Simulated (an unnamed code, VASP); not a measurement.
# Ge (Germanium) in two plane-wave programs, part 2 of 2

One calculation is typed for both programs; each brings its own data sets. How far apart do they land? The cell is taken from a series of runs on this material, whose earlier steps may have relaxed, scaled, displaced or heated it; both programs get it as it stands.

VASP 6.6.1 and the unnamed code.

So far: The starting structure; VASP: zone-centre phonons, PBEsol.

### Step 2. VASP: zone-centre phonons, PBEsol (continued)

Level of this step: PBEsol; plane waves and PAW (Ge_d) (VASP).

Numbers of over 12 decimals in the logs are rounded to 6 here.

From OUTCAR (step 2):

```text
ion  position               nearest neighbor table
   1  0.500  0.500  0.500-   2 2.49   2 2.49   2 2.49   2 2.49
   2  0.750  0.750  0.750-   1 2.49   1 2.49   1 2.49   1 2.49

  LATTYP: Found a trigonal (rhomboedric) cell.
 ALAT       =     4.0655838025
 COS(alpha) =     0.4997816909

 Subroutine GETGRP returns: Found 12 space group operations
 (whereof  6 operations were pure point group operations)

The static configuration has the point symmetry C_3v.
 The point group associated with its full space group is D_3d.

   k-points           NKPTS =   1728   k-points in BZ     NKDIM =   1728   number of bands    NBANDS=     20

   dimension x,y,z NGX =    30 NGY =   30 NGZ =   30
   dimension x,y,z NGXF=    60 NGYF=   60 NGZF=   60

   ENCUT  =  500.0 eV  36.75 Ry    6.06 a.u.   7.41  7.41  7.41*2*pi/ulx,y,z

   NELECT =      28.0000    total number of electrons

 k-points in reciprocal lattice and weights: Points of the shifted mesh
   0.04166667  0.04166667  0.04166667       0.001
   0.04166667  0.04166667  0.12500000       0.001
   0.04166667  0.04166667  0.20833333       0.001
   0.04166667  0.04166667  0.29166667       0.001
   0.04166667  0.04166667  0.37500000       0.001
   0.04166667  0.04166667  0.45833333       0.001
   0.04166667  0.04166667  0.54166667       0.001
   0.04166667  0.04166667  0.62500000       0.001
   0.04166667  0.04166667  0.70833333       0.001
[...]
0.95833333  0.95833333  0.87500000       0.001
   0.95833333  0.95833333  0.95833333       0.001

 average (electrostatic) potential at core
       1 -74.5846       2 -74.5846

  Total       -0.7543897     -0.7543897     -0.7543897      0.0001482      0.0001482      0.0001482
  in kB      -25.4278965    -25.4278965    -25.4278965      0.0049957      0.0049957      0.0049957
  external PRESSURE =     -25.4278965 kB  Pullay stress =       0.0000000 kB

  energy-cutoff  :      500.00
  volume of cell :       47.53
      direct lattice vectors                 reciprocal lattice vectors
    -0.000627561  2.874801842  2.874801842    -0.173868091  0.173906054  0.173906054
     2.874801842 -0.000627561  2.874801842     0.173906054 -0.173868091  0.173906054
     2.874801842  2.874801842 -0.000627561     0.173906054  0.173906054 -0.173868091

 POSITION                                       TOTAL-FORCE (eV/Angst)
 -----------------------------------------------------------------------------------
      2.87417      2.87417      2.87417         0.000214      0.000214      0.000214
      4.31205      4.31205      4.31205        -0.000214     -0.000214     -0.000214
 -----------------------------------------------------------------------------------
    total drift:                                0.000000      0.000000      0.000000

 Eigenvectors and eigenvalues of the dynamical matrix
 ----------------------------------------------------

   1 f  =    8.291623 THz    52.097804 2PiTHz  276.578774 cm-1    34.291382 meV
             X         Y         Z           dx          dy          dz
      2.874174  2.874174  2.874174     0.408248    0.408248    0.408248
      4.312046  4.312046  4.312046    -0.408248   -0.408248   -0.408248

   2 f  =    8.115426 THz    50.990724 2PiTHz  270.701466 cm-1    33.562689 meV
             X         Y         Z           dx          dy          dz
      2.874174  2.874174  2.874174     0.500000   -0.500000   -0.000000
      4.312046  4.312046  4.312046    -0.500000    0.500000    0.000000

   3 f  =    8.115426 THz    50.990724 2PiTHz  270.701466 cm-1    33.562689 meV
             X         Y         Z           dx          dy          dz
      2.874174  2.874174  2.874174     0.288675    0.288675   -0.577350
      4.312046  4.312046  4.312046    -0.288675   -0.288675    0.577350

   4 f  =    0.000000 THz     0.000001 2PiTHz    0.000006 cm-1     0.000001 meV
             X         Y         Z           dx          dy          dz
      2.874174  2.874174  2.874174     0.066002   -0.120949    0.693553
      4.312046  4.312046  4.312046     0.066002   -0.120949    0.693553

   5 f  =    0.000000 THz     0.000000 2PiTHz    0.000001 cm-1     0.000000 meV
             X         Y         Z           dx          dy          dz
      2.874174  2.874174  2.874174     0.672168   -0.196332   -0.098205
      4.312046  4.312046  4.312046     0.672168   -0.196332   -0.098205

   6 f/i=    0.000000 THz     0.000000 2PiTHz    0.000001 cm-1     0.000000 meV
             X         Y         Z           dx          dy          dz
      2.874174  2.874174  2.874174     0.209366    0.668450    0.096647
      4.312046  4.312046  4.312046     0.209366    0.668450    0.096647

 ELASTIC MODULI CONTR FROM IONIC RELAXATION (kBar)
 Direction    XX          YY          ZZ          XY          YZ          ZX
 --------------------------------------------------------------------------------
 XX          -0.1807      0.0605      0.0605      2.6037     -3.3188      3.9038
 YY           0.0605     -0.1807      0.0605      3.9038      2.6037     -3.3188
 ZZ           0.0605      0.0605     -0.1807     -3.3188      3.9038      2.6037
 XY           2.6037      3.9038     -3.3188   -179.6563      4.7355      4.7355
 YZ          -3.3188      2.6037      3.9038      4.7355   -179.6563      4.7355
 ZX           3.9038     -3.3188      2.6037      4.7355      4.7355   -179.6563
 --------------------------------------------------------------------------------
```

### Step 3. The unnamed code: zone-centre phonons, PBEsol

The unnamed code runs on its PAW soft_1 files.

The same cell, functional, mesh and smearing now go to the unnamed code, which takes its cutoff from its data sets.

input.yaml

```yaml
crystal:
  lattice:
    - [-0.0006275613, 2.874801842, 2.874801842]
    - [2.874801842, -0.0006275613, 2.874801842]
    - [2.874801842, 2.874801842, -0.0006275613]
  atoms:
    - { symbol: Ge, position: [0.4999453971, 0.4999453971, 0.4999453971] }
    - { symbol: Ge, position: [0.7500546029, 0.7500546029, 0.7500546029] }
kpoints:
  mp_grid: { grid: [12, 12, 12], shift: [0.5, 0.5, 0.5] }
hamiltonian:
  xc: pbesol
  pseudopotentials: { kind: paw, paw: { folder: soft_1 }, xc_functional: pbe }
scf:
  occupations: { method: gaussian, width: 0.015 }
output:
  eigenvalues: true
phonons:
  method: dfpt
```

Launch:

```bash
> dft run input.yaml --threads 4 --pin off --max-ram 10240MiB --backend cpu --events-out ev --progress --plain --runs-dir out
```

What it wrote:

```text
Engine: dft, aarch64-unknown-linux-gnu
Pseudopotentials: kind: paw
Pseudopotential: Ge, paw, valence charge 14, recommended cutoff 420 eV (normal), soft_1/Ge.paw
Functional definition: PBEsol
  exchange = pbesol_x
  correlation = pbesol_c
Crystal: 2 atoms, lattice volume = 47.533 Å³
Basis set: ecut = 420 eV, 941 PW (Γ), exchange–correlation on 64×64×64 points (8 copies of the dense FFT grid, shifted against one another)
Bands: 18, of which v1, the nominal top of the filled ones, is band 14 counted from 1 (13 counted from 0)
Symmetry: 12 space group operations
k-points: 468 of 1728 (irreducible under 2 space group operations, time reversal used)
Non-local potential: Ge, projectors of the file, l = 0: 2, l = 1: 2, l = 2: 3, l = 3: 1
PAW form: soft (Blöchl's): semilocal exchange-correlation on the pseudo side does not see the compensation charge
PAW frozen core: Ge, regenerated for the run's functional, and the local potential with it (the file was generated under x = pbe(κ = 0.804, μ = 0.219515), c = pbe(β = 0.066725))
PAW one-centre angular grid: Ge, 590 points (default); XC on 64 Gauss nodes
Initial density: superposition of atomic densities (chi_scale 0.1, normalization cell)
Initial wavefunctions: pseudopotential atomic-orbital guess
Functional: x = pbesol(κ = 0.804, μ = 0.123457), c = pbesol(β = 0.046)
SCF iter   1: F=—  HF=-8507.057164 eV  |F-HF|=—  |Δ(HF+E_count)|=         —  Δρ=3.31e-2  dr2=4.14e-1  ethr=3.10e-3  ⟨swp⟩=6.0  Hψ=38371  notcnv=0
preconditioner: auto → none  [insulator: Δε(μ)=0.112 eV  Ē_g=23.075 eV  σ=0.015 eV  W_gap=1.00  n_scr=14 (ndim 8)  ℏωp=28.5 eV  f_vac=0.000  D(μ)=0.00/eV (n_scr^D=0)  ε∞_Penn≈2.5]
SCF iter   2: F=—  HF=-8506.999850 eV  |F-HF|=—  |Δ(HF+E_count)|=   5.73e-2  Δρ=1.60e-2  dr2=8.04e-2  ethr=1.48e-3  ⟨swp⟩=2.0  Hψ=13771  notcnv=0
SCF iter   3: F=—  HF=-8506.993078 eV  |F-HF|=—  |Δ(HF+E_count)|=   6.77e-3  Δρ=1.26e-3  dr2=2.03e-4  ethr=2.87e-4  ⟨swp⟩=2.2  Hψ=10835  notcnv=0
SCF iter   4: F=—  HF=-8506.993337 eV  |F-HF|=—  |Δ(HF+E_count)|=   2.59e-4  Δρ=1.64e-4  dr2=5.54e-6  ethr=7.24e-7  ⟨swp⟩=2.1  Hψ=10614  notcnv=0
SCF iter   5: F=—  HF=-8506.993336 eV  |F-HF|=—  |Δ(HF+E_count)|=   1.75e-7  Δρ=1.34e-5  dr2=7.80e-8  ethr=1.98e-8  ⟨swp⟩=2.9  Hψ=15411  notcnv=0
SCF iter   6: F=—  HF=-8506.993338 eV  |F-HF|=—  |Δ(HF+E_count)|=   1.45e-6  Δρ=7.15e-6  dr2=2.50e-8  ethr=2.78e-10  ⟨swp⟩=2.0  Hψ=14977  notcnv=0
SCF iter   7: F=—  HF=-8506.993338 eV  |F-HF|=—  |Δ(HF+E_count)|=   2.46e-8  Δρ=1.26e-6  dr2=6.33e-10  ethr=8.92e-11  ⟨swp⟩=2.0  Hψ=14976  notcnv=0
SCF iter   8: F=—  HF=-8506.993338 eV  |F-HF|=—  |Δ(HF+E_count)|=  8.19e-11  Δρ=1.71e-7  dr2=1.07e-11  ethr=2.26e-12  ⟨swp⟩=2.0  Hψ=14977  notcnv=0
SCF iter   9: F=-8506.993338 eV  HF=-8506.993338 eV  |F-HF|=0.00e0  |Δ(HF+E_count)|=  1.64e-11  Δρ=3.75e-8  dr2=6.01e-13  ethr=1.00e-12  ⟨swp⟩=5.0  Hψ=31702  notcnv=0
SCF 1 converged in 9 iterations: F = -8506.993338 eV  dr2 = 6.01e-13
  greatest PAW one-centre occupation: 0.998 electrons in one spin orbital (limit 2), on the Ge atom at site 1 (counted from 0), in its partial waves of l = 2
DFPT response loops at Γ: preconditioner auto → Kerker (q_TF=auto, 2.498 Å⁻¹) (partly filled bands, converged f_vac=0.073); β = 1.00, the filter's whole step (`scf.mixing.beta` (0.50) is not read by the response loops under this deck's `scf.mixing.preconditioner`; to damp them name `kerker` or `kerker_dos`, under which they read `scf.mixing.beta`, and type it under 1.00, their step now; both keys bind the ground state too); Broyden in place of MSR1
SCF converged after 9 iterations
Free energy (F): -8506.993338 eV
Harris-Foulkes:  -8506.993338 eV  (|F-HF|=0.00e0)
Internal energy: -8506.993327 eV  (E = F + TS)
E sigma→0 (E₀):  -8506.993332 eV
Entropy (-TS):   -0.000011 eV (-0.006 meV/atom)
Fermi energy:    7.753903 eV
--- Per-component energies (eV) ---
  E_band       = -319.026892
  E_kinetic    = 184.534154
  E_local      = -4573.626019  (includes V_loc(G=0)·N_el)
  E_nonlocal   = 438.183406
  E_hartree    = 2171.955243
  E_xc         = -141.630473
  E_vxc        = -129.575210  (∫ρ·V_xc dr)
  E_paw        = -3944.295283  (= ΣΔE_a)
  E_vpaw       = -582.453805  (= ΣTr[D̂ρ^β])
  E_aug_tail   = 0.000040  (compensation charges beyond the density's cutoff)
  E_ewald      = -2643.950269
  E_core_change = 1.835876  (= ΣΔE_core)
  E_smearing   = -0.000011  (= −TS)
  E_closure    = 0.000000  (closes the sum)
  Σ components = -8506.993338   (vs F -8506.993338, Δ=0.00e0)
--- Band table (eV; the first three rows and the last of 468) ---
  k-point 0: bands = [... 10 lower, -4.6280, 6.8292, 7.7376, 7.7376, 8.1630, 10.3438, 10.3438, 10.3573]
  k-point 1: bands = [... 10 lower, -4.5200, 5.7402, 7.2923, 7.6656, 8.7090, 10.4591, 10.5154, 11.0118]
  k-point 2: bands = [... 10 lower, -4.2542, 4.2784, 6.8671, 7.3627, 8.6844, 10.8611, 11.0834, 12.0325]
  k-point 467: bands = [... 10 lower, -2.6582, 0.3853, 6.1949, 6.4038, 8.0285, 11.3985, 11.5430, 14.8110]
--- Phonons (Γ-DFPT): 1 representative perturbation + reference, on 468 of 1728 k-points (Σ response iterations 3) ---
  k mesh reduced under 2 symmetry operations, with k and −k counted as one. Each operation leaves every solved perturbation unchanged. A smaller set is not used because it would not reduce the number of displacements times k-points to solve
  ASR residual: 1.758e-5 → 0.000e0 eV/Å²; symmetrization residual: 1.304e-12 eV/Å²
  ASR residual per site (eV/Å²): 1.76e-5 1.76e-5
  Γ frequencies (cm⁻¹): 0.00 0.00 0.00 266.72 266.72 276.64
  non-analytic LO–TO correction: not included (Born effective charges unavailable; polar crystals: no LO–TO splitting at Γ)
```

Wall time 36 s (4 threads of Arm Neoverse N1, shared host); peak memory 1.4 GiB.

### Step 4. Differences

Known differences besides the potentials themselves: the cutoff is 420 eV in the unnamed code and 500 eV in VASP; the unnamed code makes its cores anew for this functional, VASP keeps those of its PBE data sets. Total energies have different zeros and are not compared.

The two programs side by side:

| quantity | unnamed code | VASP | difference |
| --- | --- | --- | --- |
| optical mode 1 to 2 (cm⁻¹) | 266.7 | 270.7 | -1.47 % |
| optical mode 3 (cm⁻¹) | 276.6 | 276.6 | +0.02 % |

Modes are paired by rising frequency, not by their patterns, so a pair may set unlike modes beside each other; they are those without the splitting of longitudinal modes.

### Step 5. Results

| Property | Result |
| --- | --- |
| r.m.s. difference of the optical zone-centre modes, each program's sorted by frequency (zone-centre phonons, PBEsol) | 3.3 cm⁻¹ |
| difference in optical mode 1 to 2 (zone-centre phonons, PBEsol) | -1.5 % |

**Reading.** The r.m.s. difference of the optical zone-centre modes, each program's sorted by frequency is 3.3 cm⁻¹ (zone-centre phonons, PBEsol). Among the rows given in per cent, the largest difference of the zone-centre phonons, PBEsol pair is in optical mode 1 to 2, -1.5 %. Such differences can come from data sets, numerical settings and the points named under the comparisons, not from the functional's error against experiment.

[Lines on the potential files, build, host, timing and source positions are cut from VASP's logs without a mark.]

[Logs are printed without paths, hosts, clocks, repeated set-up lines and the standing remarks that a program may print on its own settings, such as how far it seeks lower states.]

[Hosts, paths, dates, database ids (printed as entryN), source tags and the programs' standing remarks are cut or masked in the printed files.]

[VASP runs that did not converge can be left out without a line of their own.]
